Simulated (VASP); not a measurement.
# YSb (Fm-3m) in VASP: single point with PBEsol

Aim: the single point of YSb with PBEsol.

All numbers are computed with VASP 6.6.1; they aren't measurements. Logs are shortened: lines on timing, memory, paths and dates and some standing lists are left out, and cuts for length are marked.

**1. The cell of the first run**

It takes space group Fm-3m (No. 225, cubic). The conventional cell has a = 6.190 Å, b = 6.190 Å, c = 6.190 Å, α = 90.00°, β = 90.00°, γ = 90.00°. Within 4.1 Å of Y (site symmetry m-3m) lie 6 Sb at 3.10 Å. Sb (site symmetry m-3m) has 6 Y at 3.10 Å within 4.1 Å.

**2. Single point, PBEsol**

INCAR

```
PREC = Accurate
ENCUT = 520
EDIFF = 1E-6
ISMEAR = 0
SIGMA = 0.15
LREAL = False
LASPH = True
NELM = 80
ALGO = Normal
ISIF = 2
LWAVE = False
LCHARG = False
GGA = PS
NBANDS = 15
```

KPOINTS

```
Automatic mesh
0
Gamma
  14 14 14
```

POSCAR

```
YSb
1.0
    0.0000000000      3.0950000000      3.0950000000
    3.0950000000      0.0000000000      3.0950000000
    3.0950000000      3.0950000000      0.0000000000
Y Sb
1 1
Direct
    0.5000000000      0.5000000000      0.5000000000
    0.0000000000      0.0000000000      0.0000000000
```

Potentials or basis: VASP PAW PBE potentials, release 64 (Y_sv, Sb).

Launch:

```console
> cat potpaw_PBE.64/Y_sv/POTCAR potpaw_PBE.64/Sb/POTCAR > POTCAR
> mpirun -np 1 vasp_std > vasp.out
```

OUTCAR:

```text
PREC = Accurate
   ENCUT = 520
   EDIFF = 1E-6
   ISMEAR = 0
   LREAL = False
   LASPH = True
   NELM = 80
   ISIF = 2
   GGA = PS

 ion  position               nearest neighbor table
   1  0.500  0.500  0.500-   2 3.10   2 3.10   2 3.10   2 3.10   2 3.10   2 3.10
   2  0.000  0.000  0.000-   1 3.10   1 3.10   1 3.10   1 3.10   1 3.10   1 3.10

  LATTYP: Found a face centered cubic cell.
 ALAT       =     6.1900000000

  Lattice vectors:

 A1 = (   0.0000000000,   3.0950000000,   3.0950000000)
 A2 = (   3.0950000000,   0.0000000000,   3.0950000000)
 A3 = (   3.0950000000,   3.0950000000,   0.0000000000)

Analysis of symmetry for initial positions (statically):
=====================================================================
 Subroutine PRICEL returns:
 Original cell was already a primitive cell.

 Routine SETGRP: Setting up the symmetry group for a
 face centered cubic supercell.

 Subroutine GETGRP returns: Found 48 space group operations
 (whereof 48 operations were pure point group operations)
 out of a pool of 48 trial point group operations.

The static configuration has the point symmetry O_h .

Analysis of symmetry for dynamics (positions and initial velocities):
=====================================================================
 Subroutine PRICEL returns:
 Original cell was already a primitive cell.

 Routine SETGRP: Setting up the symmetry group for a
 face centered cubic supercell.

 Subroutine GETGRP returns: Found 48 space group operations
 (whereof 48 operations were pure point group operations)
 out of a pool of 48 trial point group operations.

The dynamic configuration has the point symmetry O_h .

 Subroutine INISYM returns: Found 48 space group operations
 (whereof 48 operations are pure point group operations),
 and found     1 'primitive' translations

----------------------------------------------------------------------------------------

                                     Primitive cell

  volume of cell :      59.2942

  direct lattice vectors                    reciprocal lattice vectors
     0.000000000  3.095000000  3.095000000    -0.161550889  0.161550889  0.161550889
     3.095000000  0.000000000  3.095000000     0.161550889 -0.161550889  0.161550889
     3.095000000  3.095000000  0.000000000     0.161550889  0.161550889 -0.161550889

  length of vectors
     4.376990976  4.376990976  4.376990976     0.279814347  0.279814347  0.279814347

  position of ions in fractional coordinates (direct lattice)
     0.500000000  0.500000000  0.500000000
     0.000000000  0.000000000  0.000000000

  ion indices of the primitive-cell ions
   primitive index   ion index
                 1           1
                 2           2

----------------------------------------------------------------------------------------

 KPOINTS: Automatic mesh

Automatic generation of k-mesh.
 Grid dimensions read from file:
 generate k-points for:   14   14   14

 Generating k-lattice:

  Cartesian coordinates                     Fractional coordinates (reciprocal lattice)
    -0.011539349  0.011539349  0.011539349     0.071428571  0.000000000  0.000000000
     0.011539349 -0.011539349  0.011539349     0.000000000  0.071428571  0.000000000
     0.011539349  0.011539349 -0.011539349     0.000000000  0.000000000  0.071428571

  Length of vectors
     0.019986739  0.019986739  0.019986739

  Shift w.r.t. Gamma in fractional coordinates (k-lattice)
     0.000000000  0.000000000  0.000000000

 Subroutine IBZKPT returns following result:
 ===========================================

 Found    104 irreducible k-points:

 Following reciprocal coordinates:
            Coordinates               Weight
  0.000000  0.000000  0.000000      1.000000
  0.071429  0.000000  0.000000      8.000000
  0.142857  0.000000  0.000000      8.000000
  0.214286  0.000000  0.000000      8.000000
  0.285714  0.000000  0.000000      8.000000
  0.357143  0.000000  0.000000      8.000000
[... 16 lines left out ...]
  0.214286  0.142857  0.000000     24.000000
  0.285714  0.142857  0.000000     24.000000
 [... further k-points ...]
   k-points           NKPTS =    104   k-points in BZ     NKDIM =    104   number of bands    NBANDS=     15
   number of dos      NEDOS =    301   number of ions     NIONS =      2
   total plane-waves  NPLWV =  46656
   dimension x,y,z NGX =    36 NGY =   36 NGZ =   36
   dimension x,y,z NGXF=    72 NGYF=   72 NGZF=   72
   ions per type =               1   1
   NGX,Y,Z   is equivalent  to a cutoff of  13.67, 13.67, 13.67 a.u.
   NGXF,Y,Z  is equivalent  to a cutoff of  27.35, 27.35, 27.35 a.u.
 SYSTEM =  unknown system
   PREC   = accura    normal or accurate (medium, high low for compatibility)
   ISTART =      0    job   : 0-new  1-cont  2-samecut
   ICHARG =      2    charge: 1-file 2-atom 10-const
   ISPIN  =      1    spin polarized calculation?
   LNONCOLLINEAR =      F non collinear calculations
   LSORBIT =      F    spin-orbit coupling
   LASPH  =      T    aspherical Exc in radial PAW
   ENCUT  =  520.0 eV  38.22 Ry    6.18 a.u.   8.14  8.14  8.14*2*pi/ulx,y,z
   NELM   =     80;   NELMIN=  2; NELMDL= -5     # of ELM steps
   EDIFF  = 0.1E-05   stopping-criterion for ELM
   LREAL  =      F    real-space projection
[... 7 lines left out ...]
   TEBEG  =    0.0;   TEEND  =   0.0 temperature during run
   PSTRESS=    0.0 pullay stress
   NELECT =      16.0000    total number of electrons
   NUPDOWN=      -1.0000    fix difference up-down
   EMIN   =  10.00;   EMAX   =-10.00  energy-range for DOS
   EFERMI =   0.00;   METHOD = LEGACY
   ISMEAR =     0;   SIGMA  =   0.15  broadening in eV -4-tet -1-fermi 0-gaus
   EFERMI_NEDOS =   21; number of points for ismear=-14 and -15
   IALGO  =     38    algorithm
   IMIX   =      4    mixing-type and parameters
     AMIX     =   0.40;   BMIX     =  1.00
     AMIX_MAG =   1.60;   BMIX_MAG =  1.00
  volume/ion in A,a.u.               =      29.65       200.07
  Fermi-wavevector in a.u.,A,eV,Ry     =   1.057899  1.999139 15.226962  1.119150
  Thomas-Fermi vector in A             =   2.193189
   LORBIT       =      0    0 simple, 1 ext, 2 COOP (PROOUT), +10 PAW based schemes
   GGA     = PS    functional components
   LHFCALC =     F    Hartree Fock is set to
   AEXX    =    0.0000 exact exchange contribution
   IVDW    =     0    specifies the selected vdW correction
   LEPSILON=     F    determine dielectric tensor
   LRPA    =     F    only Hartree local field effects (RPA)
 non-spin polarized calculation
 Gauss-broadening in eV      SIGMA  =   0.15
  energy-cutoff  :      520.00
  volume of cell :       59.29
 maximum number of plane-waves:      1639
 NGX is ok and might be reduce to    36
   NGX = 17   NGY = 17   NGZ = 17

 number of electron      15.9999999 magnetization

 Free energy of the ion-electron system (eV)
  ---------------------------------------------------
  ext. energy  EPLUGINS =         0.00000000
  ---------------------------------------------------
  free energy    TOTEN  =       -13.76673055 eV

  energy without entropy =      -13.76316962  energy(sigma->0) =      -13.76495008

 E-fermi :   4.9948     XC(G=0):  -9.7914

 val. band max:        4.9929869914   @ k =   0.4286   0.3571   0.0000
 cond. band min:       5.0633986754   @ k =   0.0714   0.0000   0.0000
 fundamental gap:      0.0704116840
 Fermi energy:         4.9948416767

 k-point     1 :       0.0000    0.0000    0.0000
  band No.  band energies     occupation
      1     -37.8016      2.00000
      2     -17.7828      2.00000
      3     -17.7828      2.00000
      4     -17.7828      2.00000
      5      -4.8633      2.00000
      6       5.7407      0.00000
      7       5.7407      0.00000
      8       5.7407      0.00000
      9       6.0637      0.00000
     10       6.0637      0.00000
     11       6.0637      0.00000
     12       6.6842      0.00000
     13       6.6842      0.00000
     14       8.8475      0.00000
     15      11.4788      0.00000

 k-point     2 :       0.0714    0.0000    0.0000
  band No.  band energies     occupation
      1     -37.8014      2.00000
      2     -17.7879      2.00000
      3     -17.7830      2.00000
      4     -17.7830      2.00000
      5      -4.8093      2.00000
      6       5.0634      0.51805
      7       5.2984      0.00421
      8       5.2984      0.00421
      9       6.1902      0.00000
     10       6.1902      0.00000
     11       6.3899      0.00000
     12       7.1404      0.00000
     13       7.1404      0.00000
     14       9.2234      0.00000
     15      11.6422      0.00000

 k-point     3 :       0.1429    0.0000    0.0000
  band No.  band energies     occupation
      1     -37.8007      2.00000
      2     -17.8023      2.00000
      3     -17.7836      2.00000
      4     -17.7836      2.00000
      5      -4.6518      2.00000
      6       4.0948      2.00000
      7       4.7045      1.99380
      8       4.7045      1.99380
      9       6.3736      0.00000
     10       6.3736      0.00000
     11       6.5752      0.00000
     12       7.9637      0.00000
     13       7.9637      0.00000
     14      10.0605      0.00000
     15      12.0428      0.00000

 k-point     4 :       0.2143    0.0000    0.0000
  band No.  band energies     occupation
      1     -37.7997      2.00000
      2     -17.8230      2.00000
      3     -17.7846      2.00000
      4     -17.7846      2.00000
      5      -4.4049      2.00000
      6       3.1215      2.00000
      7       4.1836      2.00000
      8       4.1836      2.00000
      9       6.6453      0.00000
     10       6.6453      0.00000
     11       6.7055      0.00000
     12       8.8705      0.00000
     13       8.8705      0.00000
     14      10.7689      0.00000
     15      12.3929      0.00000
[... 307 lines left out ...]
 k-point    22 :       0.1429    0.1429    0.0000
  band No.  band energies     occupation
      1     -37.8004      2.00000
      2     -17.7988      2.00000
      3     -17.7890      2.00000
      4     -17.7890      2.00000
      5      -4.5948      2.00000
      6       3.6521      2.00000
      7       4.8689      1.76501
      8       4.8689      1.76501
      9       5.6652      0.00000
     10       6.8186      0.00000
     11       7.3249      0.00000
     12       7.3249      0.00000
     13       7.8149      0.00000
     14      10.8985      0.00000
     15      12.2782      0.00000

 k-point    23 :       0.2143    0.1429    0.0000
  band No.  band energies     occupation
      1     -37.7996      2.00000
      2     -17.8121      2.00000
      3     -17.7917      2.00000
      4     -17.7898      2.00000
      5      -4.4289      2.00000
      6       3.1007      2.00000
      7       4.4376      2.00000
      8       4.5817      1.99990
      9       5.7133      0.00000
     10       6.9163      0.00000
     11       7.4532      0.00000
     12       7.8595      0.00000
     13       8.3836      0.00000
     14      11.7165      0.00000
     15      12.6442      0.00000

 k-point    24 :       0.2857    0.1429    0.0000
  band No.  band energies     occupation
      1     -37.7986      2.00000
      2     -17.8311      2.00000
      3     -17.7937      2.00000
      4     -17.7906      2.00000
      5      -4.1918      2.00000
      6       2.5226      2.00000
      7       3.8809      2.00000
      8       4.2015      2.00000
      9       5.9427      0.00000
     10       7.1742      0.00000
     11       7.5555      0.00000
     12       8.4957      0.00000
     13       9.1997      0.00000
     14      11.5288      0.00000
     15      12.7741      0.00000

 [... further k-points ...]

------------------------ aborting loop because EDIFF is reached ----------------------------------------

  FORCE on cell =-STRESS in cart. coord.  units (eV):
  Direction    XX          YY          ZZ          XY          YZ          ZX
  --------------------------------------------------------------------------------------
  -------------------------------------------------------------------------------------
  Total       -0.7773931     -0.7773931     -0.7773931      0.0000000      0.0000000      0.0000000
  in kB      -21.0058047    -21.0058047    -21.0058047      0.0000000      0.0000000      0.0000000
  external PRESSURE =     -21.0058047 kB  Pullay stress =       0.0000000 kB

 VOLUME and BASIS-vectors are now :
 -----------------------------------------------------------------------------
  energy-cutoff  :      520.00
  volume of cell :       59.29
      direct lattice vectors                 reciprocal lattice vectors
     0.000000000  3.095000000  3.095000000    -0.161550889  0.161550889  0.161550889
     3.095000000  0.000000000  3.095000000     0.161550889 -0.161550889  0.161550889
     3.095000000  3.095000000  0.000000000     0.161550889  0.161550889 -0.161550889

 POSITION                                       TOTAL-FORCE (eV/Angst)
 -----------------------------------------------------------------------------------
      3.09500      3.09500      3.09500        -0.000000      0.000000      0.000000
      0.00000      0.00000      0.00000         0.000000     -0.000000     -0.000000
 -----------------------------------------------------------------------------------
    total drift:                                0.000000      0.000000      0.000000

  FREE ENERGIE OF THE ION-ELECTRON SYSTEM (eV)
  ---------------------------------------------------
  free  energy   TOTEN  =       -13.7667305521 eV

  energy  without entropy=      -13.7631696174  energy(sigma->0) =      -13.76495008
```

It took 98 s on 1 thread of Intel Xeon Platinum 8259CL at 2.50GHz (Skylake/Cascade Lake), shared host; peak memory 0.29 GiB.

Results:

| Item | Value |
| --- | --- |
| Free energy | -13.7667 eV |
| Pressure | -2.1 GPa |
| Band gap on the k mesh | zero (bands 8 and 9 overlap by 1.22 eV) |

Levels at points of the mesh, in eV from the Fermi level:
```tsv
k point	band 5	band 6	band 7	band 8	band 9	band 10	band 11	band 12
(0.00, 0.00, 0.00)	-9.86	0.75	0.75	0.75	1.07	1.07	1.07	1.69
(0.50, 0.00, 0.00)	-8.39	-4.21	-1.78	-1.78	2.87	2.87	3.11	3.32
(0.50, 0.50, 0.00)	-8.69	-2.90	-0.73	-0.73	-0.48	2.52	2.83	3.53
```

Caveat: the PAW data sets were made with another functional, which shifts forces and pressure a little; spin-orbit coupling is left out, which moves the levels of the heavy elements.
